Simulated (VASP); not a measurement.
# HfTeSe (P3m1) in VASP: a series of runs

Runs on HfTeSe. Level: LDA. Tasks: single point.

All numbers are computed with VASP 6.6.1; they aren't measurements. Logs are shortened: lines on timing, memory, paths and dates and some standing lists are left out, and cuts for length are marked.

### Step 1. The cell of the first run

Symmetry: P3m1, No. 156, trigonal system. The conventional cell has a = 3.832 Å, b = 3.832 Å, c = 6.678 Å, α = 90.00°, β = 90.00°, γ = 120.00°. Within 3.5 Å of Hf (site symmetry 3m) lie 3 Se at 2.63 Å and 3 Te at 2.85 Å. Te (site symmetry 3m) has 3 Hf at 2.85 Å and 6 Te at 3.83 Å and 6 Se at 3.91 to 4.10 Å within 4.1 Å. Se (site symmetry 3m) has 3 Hf at 2.63 Å within 3.5 Å.

### Step 2. Single point, LDA (28.30 Å³/atom)

The input, INCAR:

```
SYSTEM = HfTeSe
  PREC = Accurate
  ENCUT = 500
  EDIFF = 1E-6
  ISMEAR = -1
  SIGMA = 0.05
  LREAL = .FALSE.
  LASPH = .TRUE.
  NELM = 120
  ALGO = Normal
  ISIF = 2
  LWAVE = .FALSE.
  LCHARG = .TRUE.
  GGA = CA
  LELF = .TRUE.
  LVHAR = .TRUE.
  NBANDS = 18
  GGA_COMPAT = .FALSE.
```

The input, KPOINTS:

```
regular mesh
0
G
  8 8 4
  0 0 0
```

The input, POSCAR:

```
HfTeSe
1.0
    3.8315198151      0.0000000000      0.0000000000
   -1.9157599076      3.3181934950      0.0000000000
    0.0000000000      0.0000000000      6.6780876284
Hf Te Se
1 1 1
Direct
    0.0000000000      0.0000000000      0.9817656800
    0.6666666667      0.3333333333      0.2507150000
    0.3333333333      0.6666666667      0.7675193100
```

Potentials or basis: VASP PAW LDA potentials, release 64 (Hf_pv, Te, Se).

Started as:

```
$ cat potpaw_LDA.64/Hf_pv/POTCAR potpaw_LDA.64/Te/POTCAR potpaw_LDA.64/Se/POTCAR > POTCAR
$ mpirun -np 1 vasp_std > vasp.out
```

OUTCAR:

```text
SYSTEM = HfTeSe
   PREC = Accurate
   ENCUT = 500
   EDIFF = 1E-6
   ISMEAR = -1
   LREAL = .FALSE.
   LASPH = .TRUE.
   NELM = 120
   ISIF = 2
   GGA = CA

 ion  position               nearest neighbor table
   1  0.000  0.000  0.982-   3 2.63   3 2.63   3 2.63   2 2.85   2 2.85   2 2.85
   2  0.667  0.333  0.251-   1 2.85   1 2.85   1 2.85
   3  0.333  0.667  0.768-   1 2.63   1 2.63   1 2.63

  LATTYP: Found a hexagonal cell.
 ALAT       =     3.8315198151
 C/A-ratio  =     1.7429343839

  Lattice vectors:

 A1 = (   3.8315198151,   0.0000000000,   0.0000000000)
 A2 = (  -1.9157599076,   3.3181934950,   0.0000000000)
 A3 = (   0.0000000000,   0.0000000000,   6.6780876284)

Analysis of symmetry for initial positions (statically):
=====================================================================
 Subroutine PRICEL returns:
 Original cell was already a primitive cell.

 Routine SETGRP: Setting up the symmetry group for a
 hexagonal supercell.

 Subroutine GETGRP returns: Found  6 space group operations
 (whereof  6 operations were pure point group operations)
 out of a pool of 24 trial point group operations.

The static configuration has the point symmetry C_3v.

Analysis of symmetry for dynamics (positions and initial velocities):
=====================================================================
 Subroutine PRICEL returns:
 Original cell was already a primitive cell.

 Routine SETGRP: Setting up the symmetry group for a
 hexagonal supercell.

 Subroutine GETGRP returns: Found  6 space group operations
 (whereof  6 operations were pure point group operations)
 out of a pool of 24 trial point group operations.

The dynamic configuration has the point symmetry C_3v.

 Subroutine INISYM returns: Found  6 space group operations
 (whereof  6 operations are pure point group operations),
 and found     1 'primitive' translations

----------------------------------------------------------------------------------------

                                     Primitive cell

  volume of cell :      84.9034

  direct lattice vectors                    reciprocal lattice vectors
     3.831519815  0.000000000  0.000000000     0.260993039  0.150684401  0.000000000
    -1.915759908  3.318193495  0.000000000     0.000000000  0.301368802  0.000000000
     0.000000000  0.000000000  6.678087628     0.000000000  0.000000000  0.149743468

  length of vectors
     3.831519815  3.831519815  6.678087628     0.301368802  0.301368802  0.149743468

  position of ions in fractional coordinates (direct lattice)
     0.000000000  0.000000000  0.981765680
     0.666666667  0.333333333  0.250715000
     0.333333333  0.666666667  0.767519310

  ion indices of the primitive-cell ions
   primitive index   ion index
                 1           1
                 2           2
                 3           3

----------------------------------------------------------------------------------------

 KPOINTS: regular mesh

Automatic generation of k-mesh.
 Grid dimensions read from file:
 generate k-points for:    8    8    4

 Generating k-lattice:

  Cartesian coordinates                     Fractional coordinates (reciprocal lattice)
     0.032624130  0.018835550  0.000000000     0.125000000 -0.000000000  0.000000000
     0.000000000  0.037671100  0.000000000     0.000000000  0.125000000  0.000000000
     0.000000000  0.000000000  0.037435867     0.000000000  0.000000000  0.250000000

  Length of vectors
     0.037671100  0.037671100  0.037435867

  Shift w.r.t. Gamma in fractional coordinates (k-lattice)
     0.000000000  0.000000000  0.000000000

 Subroutine IBZKPT returns following result:
 ===========================================

 Found     35 irreducible k-points:

 Following reciprocal coordinates:
            Coordinates               Weight
  0.000000  0.000000  0.000000      1.000000
  0.125000 -0.000000  0.000000      6.000000
  0.250000 -0.000000  0.000000      6.000000
  0.375000 -0.000000  0.000000      6.000000
  0.500000 -0.000000  0.000000      3.000000
  0.125000  0.125000  0.000000      6.000000
[... 16 lines left out ...]
 -0.125000  0.500000  0.250000     12.000000
  0.250000  0.250000  0.250000     12.000000
 [... further k-points ...]
   k-points           NKPTS =     35   k-points in BZ     NKDIM =     35   number of bands    NBANDS=     18
   number of dos      NEDOS =    301   number of ions     NIONS =      3
   total plane-waves  NPLWV =  39200
   dimension x,y,z NGX =    28 NGY =   28 NGZ =   50
   dimension x,y,z NGXF=    56 NGYF=   56 NGZF=  100
   ions per type =               1   1   1
   NGX,Y,Z   is equivalent  to a cutoff of  12.15, 12.15, 12.45 a.u.
   NGXF,Y,Z  is equivalent  to a cutoff of  24.30, 24.30, 24.89 a.u.
 SYSTEM =  HfTeSe
   PREC   = accura    normal or accurate (medium, high low for compatibility)
   ISTART =      0    job   : 0-new  1-cont  2-samecut
   ICHARG =      2    charge: 1-file 2-atom 10-const
   ISPIN  =      1    spin polarized calculation?
   LNONCOLLINEAR =      F non collinear calculations
   LSORBIT =      F    spin-orbit coupling
   LASPH  =      T    aspherical Exc in radial PAW
   ENCUT  =  500.0 eV  36.75 Ry    6.06 a.u.   6.99  6.99 12.18*2*pi/ulx,y,z
   NELM   =    120;   NELMIN=  2; NELMDL= -5     # of ELM steps
   EDIFF  = 0.1E-05   stopping-criterion for ELM
   LREAL  =      F    real-space projection
   EDIFFG = 0.1E-04   stopping-criterion for IOM
   NSW    =      0    number of steps for IOM
   IBRION =     -1    ionic relax: 0-MD 1-quasi-New 2-CG
   NFREE  =      0    steps in history (QN), initial steepest desc. (CG)
   ISIF   =      2    stress and relaxation
   ISYM   =      2    0-nonsym 1-usesym 2-fastsym
   POTIM  = 0.5000    time-step for ionic-motion
   TEBEG  =    0.0;   TEEND  =   0.0 temperature during run
   PSTRESS=    0.0 pullay stress
   NELECT =      22.0000    total number of electrons
   NUPDOWN=      -1.0000    fix difference up-down
   EMIN   =  10.00;   EMAX   =-10.00  energy-range for DOS
   EFERMI =   0.00;   METHOD = LEGACY
   ISMEAR =    -1;   SIGMA  =   0.05  broadening in eV -4-tet -1-fermi 0-gaus
   EFERMI_NEDOS =   21; number of points for ismear=-14 and -15
   IALGO  =     38    algorithm
   IMIX   =      4    mixing-type and parameters
     AMIX     =   0.40;   BMIX     =  1.00
[... 16 lines left out ...]

 number of electron      22.0000000 magnetization

 Free energy of the ion-electron system (eV)
  ---------------------------------------------------
  ext. energy  EPLUGINS =         0.00000000
  ---------------------------------------------------
  free energy    TOTEN  =       -21.80720104 eV

  energy without entropy =      -21.80104348  energy(sigma->0) =      -21.80412226

 E-fermi :   4.3252     XC(G=0):  -9.6406

 val. band max:        4.2644285500   @ k =   0.5000  -0.0000   0.5000
 cond. band min:       4.3593538483   @ k =   0.3750  -0.0000   0.5000
 fundamental gap:      0.0949252982
 Fermi energy:         4.3252062421

 k-point     1 :       0.0000    0.0000    0.0000
  band No.  band energies     occupation
      1     -27.0857      2.00000
      2     -27.0556      2.00000
      3     -27.0556      2.00000
      4      -9.3950      2.00000
      5      -7.1275      2.00000
      6      -1.0388      2.00000
[... 10 lines left out ...]
     17       8.6969      0.00000
     18       9.4092      0.00000

 k-point     2 :       0.1250   -0.0000    0.0000
  band No.  band energies     occupation
      1     -27.0824      2.00000
      2     -27.0720      2.00000
      3     -27.0594      2.00000
      4      -9.2761      2.00000
      5      -7.0584      2.00000
      6      -0.8299      2.00000
[... 10 lines left out ...]
     17       8.9863      0.00000
     18      10.4351      0.00000

 k-point     3 :       0.2500   -0.0000    0.0000
  band No.  band energies     occupation
      1     -27.1127      2.00000
      2     -27.0731      2.00000
      3     -27.0684      2.00000
      4      -8.9908      2.00000
      5      -6.8436      2.00000
      6      -0.3140      2.00000
[... 10 lines left out ...]
     17       9.8795      0.00000
     18      10.7614      0.00000

 k-point     4 :       0.3750   -0.0000    0.0000
  band No.  band energies     occupation
      1     -27.1522      2.00000
      2     -27.0773      2.00000
      3     -27.0644      2.00000
      4      -8.7179      2.00000
      5      -6.5159      2.00000
      6      -0.6858      2.00000
[... 10 lines left out ...]
     17       9.6719      0.00000
     18      10.1535      0.00000

 k-point     5 :       0.5000   -0.0000    0.0000
  band No.  band energies     occupation
      1     -27.1685      2.00000
      2     -27.0811      2.00000
      3     -27.0608      2.00000
      4      -8.6123      2.00000
      5      -6.3235      2.00000
      6      -1.1743      2.00000
[... 10 lines left out ...]
     17       9.2746      0.00000
     18      10.5703      0.00000

 k-point     6 :       0.1250    0.1250    0.0000
  band No.  band energies     occupation
      1     -27.0991      2.00000
      2     -27.0760      2.00000
      3     -27.0673      2.00000
      4      -9.0737      2.00000
      5      -6.9155      2.00000
      6      -0.4434      2.00000
[... 10 lines left out ...]
     17      10.0671      0.00000
     18      11.3919      0.00000

 k-point     7 :       0.2500    0.1250    0.0000
  band No.  band energies     occupation
      1     -27.1347      2.00000
      2     -27.0810      2.00000
      3     -27.0668      2.00000
      4      -8.7955      2.00000
      5      -6.6315      2.00000
      6      -0.1848      2.00000
[... 10 lines left out ...]
     17      10.0379      0.00000
     18      10.8882      0.00000

 k-point     8 :       0.3750    0.1250    0.0000
  band No.  band energies     occupation
      1     -27.1595      2.00000
      2     -27.0902      2.00000
      3     -27.0609      2.00000
      4      -8.6117      2.00000
      5      -6.3336      2.00000
      6      -0.8938      2.00000
[... 10 lines left out ...]
     17      10.1791      0.00000
     18      10.5751      0.00000
[... 229 lines left out ...]
     17      10.2981      0.00000
     18      11.2287      0.00000

 k-point    20 :       0.2500    0.1250    0.2500
  band No.  band energies     occupation
      1     -27.1347      2.00000
      2     -27.0810      2.00000
      3     -27.0668      2.00000
      4      -8.7894      2.00000
      5      -6.6404      2.00000
      6      -0.3709      2.00000
[... 10 lines left out ...]
     17       9.5966      0.00000
     18      10.7731      0.00000

 k-point    21 :      -0.1250    0.3750    0.2500
  band No.  band energies     occupation
      1     -27.1347      2.00000
      2     -27.0810      2.00000
      3     -27.0668      2.00000
      4      -8.7846      2.00000
      5      -6.6570      2.00000
      6      -0.1791      2.00000
[... 10 lines left out ...]
     17      10.3052      0.00000
     18      10.8969      0.00000

 k-point    22 :       0.3750    0.1250    0.2500
  band No.  band energies     occupation
      1     -27.1595      2.00000
      2     -27.0902      2.00000
      3     -27.0609      2.00000
      4      -8.6137      2.00000
      5      -6.3210      2.00000
      6      -0.9597      2.00000
[... 10 lines left out ...]
     17       9.6928      0.00000
     18      10.2376      0.00000

 k-point    23 :      -0.1250    0.5000    0.2500
  band No.  band energies     occupation
      1     -27.1595      2.00000
      2     -27.0902      2.00000
      3     -27.0609      2.00000
      4      -8.6099      2.00000
      5      -6.3358      2.00000
      6      -0.8939      2.00000
[... 10 lines left out ...]
     17      10.1158      0.00000
     18      10.4276      0.00000

 k-point    24 :       0.2500    0.2500    0.2500
  band No.  band energies     occupation
      1     -27.1469      2.00000
      2     -27.1029      2.00000
      3     -27.0609      2.00000
      4      -8.6095      2.00000
      5      -6.3447      2.00000
      6      -0.4689      2.00000
[... 10 lines left out ...]
     17       9.9451      0.00000
     18      10.7756      0.00000

 [... further k-points ...]
[... 5 lines left out ...]
  --------------------------------------------------------------------------------------
  -------------------------------------------------------------------------------------
  Total       -0.9454540     -0.9454540      0.0883817      0.0000000     -0.0000000      0.0000000
  in kB      -17.8412829    -17.8412829      1.6678154      0.0000000     -0.0000000      0.0000000
  external PRESSURE =     -11.3382501 kB  Pullay stress =       0.0000000 kB

 VOLUME and BASIS-vectors are now :
 -----------------------------------------------------------------------------
  energy-cutoff  :      500.00
  volume of cell :       84.90
      direct lattice vectors                 reciprocal lattice vectors
     3.831519815  0.000000000  0.000000000     0.260993039  0.150684401  0.000000000
    -1.915759908  3.318193495  0.000000000     0.000000000  0.301368802  0.000000000
     0.000000000  0.000000000  6.678087628     0.000000000  0.000000000  0.149743468

 POSITION                                       TOTAL-FORCE (eV/Angst)
 -----------------------------------------------------------------------------------
      0.00000      0.00000      6.55632        -0.000000     -0.000000     -0.209795
      1.91576      1.10606      1.67430        -0.000000     -0.000000      0.370789
     -0.00000      2.21213      5.12556         0.000000      0.000000     -0.160994
 -----------------------------------------------------------------------------------
    total drift:                               -0.000000      0.000000     -0.000582

  FREE ENERGIE OF THE ION-ELECTRON SYSTEM (eV)
  ---------------------------------------------------
  free  energy   TOTEN  =       -21.8072010448 eV

  energy  without entropy=      -21.8010434787  energy(sigma->0) =      -21.80412226
```

Wall time 22 s (1 thread of Intel Xeon 6975P-C (Granite Rapids), shared host); peak memory 0.2 GiB.

Results:

| Quantity | Value |
| --- | --- |
| Free energy | -21.8072 eV |
| Pressure | -1.1 GPa |
| Largest force | 0.371 eV/Å |
| Band gap on the k mesh | zero (bands 11 and 12 overlap by 0.26 eV) |

Forces in eV/Å, atoms in the order of the input:
```
Hf   0.000  0.000 -0.210
Te   0.000  0.000  0.371
Se   0.000  0.000 -0.161
```

Caveat: spin-orbit coupling is left out, which moves the levels of the heavy elements.

### Step 3. Single point, LDA (30.07 Å³/atom)

This run uses another cell than the first one, of 30.07 Å³/atom.

The input, INCAR:

```
  ALGO = Normal
  EDIFF = 1E-6
  ENCUT = 500
  GGA_COMPAT = False
  ISIF = 2
  ISMEAR = -1
  LASPH = True
  LCHARG = True
  LELF = True
  LREAL = False
  LVHAR = True
  LWAVE = False
  NBANDS = 18
  NELM = 120
  PREC = Accurate
  SIGMA = 0.05
```

The input, KPOINTS:

```
k-points
0
Gamma
  8 8 4
```

The input, POSCAR:

```
HfTeSe
1.0
    3.9097356003      0.0000000000      0.0000000000
   -1.9548678002      3.3859303520      0.0000000000
    0.0000000000      0.0000000000      6.8144126099
Hf Te Se
1 1 1
Direct
    0.0000000000      0.0000000000      0.9817656800
    0.6666666667      0.3333333333      0.2507150000
    0.3333333333      0.6666666667      0.7675193100
```

Potentials or basis: VASP PAW LDA potentials, release 64 (Hf_pv, Te, Se).

Started as:

```
$ cat potpaw_LDA.64/Hf_pv/POTCAR potpaw_LDA.64/Te/POTCAR potpaw_LDA.64/Se/POTCAR > POTCAR
$ mpirun -np 1 vasp_std > vasp.out
```

Wall time 28 s (1 thread of Intel Xeon 6975P-C (Granite Rapids), shared host); peak memory 0.2 GiB.

Results (log left out):

```
Free energy            : -21.7035 eV
Pressure               : -4.9 GPa
Largest force          : 0.455 eV/Å
Band gap on the k mesh : zero (bands 11 and 12 overlap by 0.11 eV)
```

Forces on the atoms (eV/Å):
```
Hf   0.000  0.000 -0.126
Te   0.000  0.000 -0.329
Se   0.000  0.000  0.455
```

Stress tensor (GPa, compression positive):
```
-5.53  0.00  0.00
 0.00 -5.53  0.00
 0.00  0.00 -3.77
```

Levels at points of the mesh, in eV from the Fermi level:
```csv
k point,band 7,band 8,band 9,band 10,band 11,band 12,band 13,band 14,band 15,band 16
"(0.00, 0.00, 0.00)",-2.93,-2.93,-0.69,0.09,0.09,0.78,0.78,1.11,3.09,4.08
"(0.50, 0.00, 0.00)",-3.60,-2.99,-2.86,-2.31,-1.33,0.12,2.27,2.29,3.64,4.58
"(0.00, 0.00, 0.50)",-2.91,-2.91,-2.39,0.00,0.00,0.76,0.76,1.38,4.23,4.35
"(0.50, 0.00, 0.50)",-4.02,-2.92,-2.83,-1.57,-1.19,-0.02,2.27,2.29,3.65,4.15
```

Caveat: the cell stands under tension; spin-orbit coupling is left out, which moves the levels of the heavy elements.

### Step 4. Single point, LDA (30.66 Å³/atom)

This run uses another cell than the first one, of 30.66 Å³/atom.

The input, INCAR:

```
PREC = Accurate
ENCUT = 500
EDIFF = 1E-6
ISMEAR = -1
SIGMA = 0.05
LREAL = F
LASPH = T
NELM = 120
ALGO = Normal
ISIF = 2
LWAVE = F
LCHARG = F
NBANDS = 18
GGA_COMPAT = F
```

The input, KPOINTS:

```
regular mesh
0
Gamma
  8 8 4
```

The input, POSCAR:

```
HfTeSe
1.0
    3.9351242052      0.0000000000      0.0000000000
   -1.9675621027      3.4079175288      0.0000000000
    0.0000000000      0.0000000000      6.8586632823
Hf Te Se
1 1 1
Direct
    0.0000000000      0.0000000000      0.9817656800
    0.6666666667      0.3333333333      0.2507150000
    0.3333333333      0.6666666667      0.7675193100
```

Started as:

```
$ cat potpaw_LDA.64/Hf_pv/POTCAR potpaw_LDA.64/Te/POTCAR potpaw_LDA.64/Se/POTCAR > POTCAR
$ mpirun -np 1 vasp_std > vasp.out
```

Run time: 24 s. Hardware: 1 thread of Intel Xeon 6975P-C (Granite Rapids), shared host; peak memory 0.21 GiB.

Results (log left out):

| Quantity | Value |
| --- | --- |
| Free energy | -21.6434 eV |
| Pressure | -6.0 GPa |
| Largest force | 0.632 eV/Å |
| Band gap on the k mesh | zero (bands 11 and 12 overlap by 0.07 eV) |

Forces on the atoms (eV/Å):
```
Hf   0.000  0.000 -0.099
Te   0.000  0.000 -0.533
Se   0.000  0.000  0.632
```

Stress tensor (GPa, compression positive):
```
-6.52  0.00  0.00
 0.00 -6.52  0.00
 0.00  0.00 -4.83
```

Levels at points of the mesh, in eV from the Fermi level:
| k point | band 7 | band 8 | band 9 | band 10 | band 11 | band 12 | band 13 | band 14 | band 15 | band 16 |
| --- | --- | --- | --- | --- | --- | --- | --- | --- | --- | --- |
| (0.00, 0.00, 0.00) | -2.89 | -2.89 | -0.69 | 0.07 | 0.07 | 0.77 | 0.77 | 1.09 | 3.00 | 3.99 |
| (0.50, 0.00, 0.00) | -3.55 | -2.94 | -2.82 | -2.28 | -1.32 | 0.12 | 2.21 | 2.22 | 3.59 | 4.47 |
| (0.00, 0.00, 0.50) | -2.87 | -2.87 | -2.34 | -0.02 | -0.02 | 0.76 | 0.76 | 1.33 | 4.18 | 4.25 |
| (0.50, 0.00, 0.50) | -3.95 | -2.88 | -2.78 | -1.56 | -1.18 | 0.00 | 2.21 | 2.22 | 3.61 | 4.06 |

Caveat: the cell stands under tension; spin-orbit coupling is left out, which moves the levels of the heavy elements.

### Step 5. Overview

| cell | gap on the mesh (eV) | pressure (GPa) | largest force (eV/Å) |
| --- | --- | --- | --- |
| a = 3.832, b = 3.832, c = 6.678 Å, angles 90.0, 90.0, 120.0°, 3 atoms | none | -1.1 | 0.37 |
| a = 3.910, b = 3.910, c = 6.814 Å, angles 90.0, 90.0, 120.0°, 3 atoms | none | -4.9 | 0.46 |
| a = 3.935, b = 3.935, c = 6.859 Å, angles 90.0, 90.0, 120.0°, 3 atoms | none | -6.0 | 0.63 |

Alike in all rows: task single point; level LDA; potentials or basis VASP PAW LDA potentials, release 64 (Hf_pv, Te, Se); no spin polarisation; k mesh 8 × 8 × 4; cutoff (eV) 500; smearing fermi-dirac 0.05 eV.

Caveats: spin-orbit coupling is left out, which moves the levels of the heavy elements; the cell stands under tension (at least some runs).

Total energies depend on the potentials used, so only differences within one code and one set of settings carry meaning.
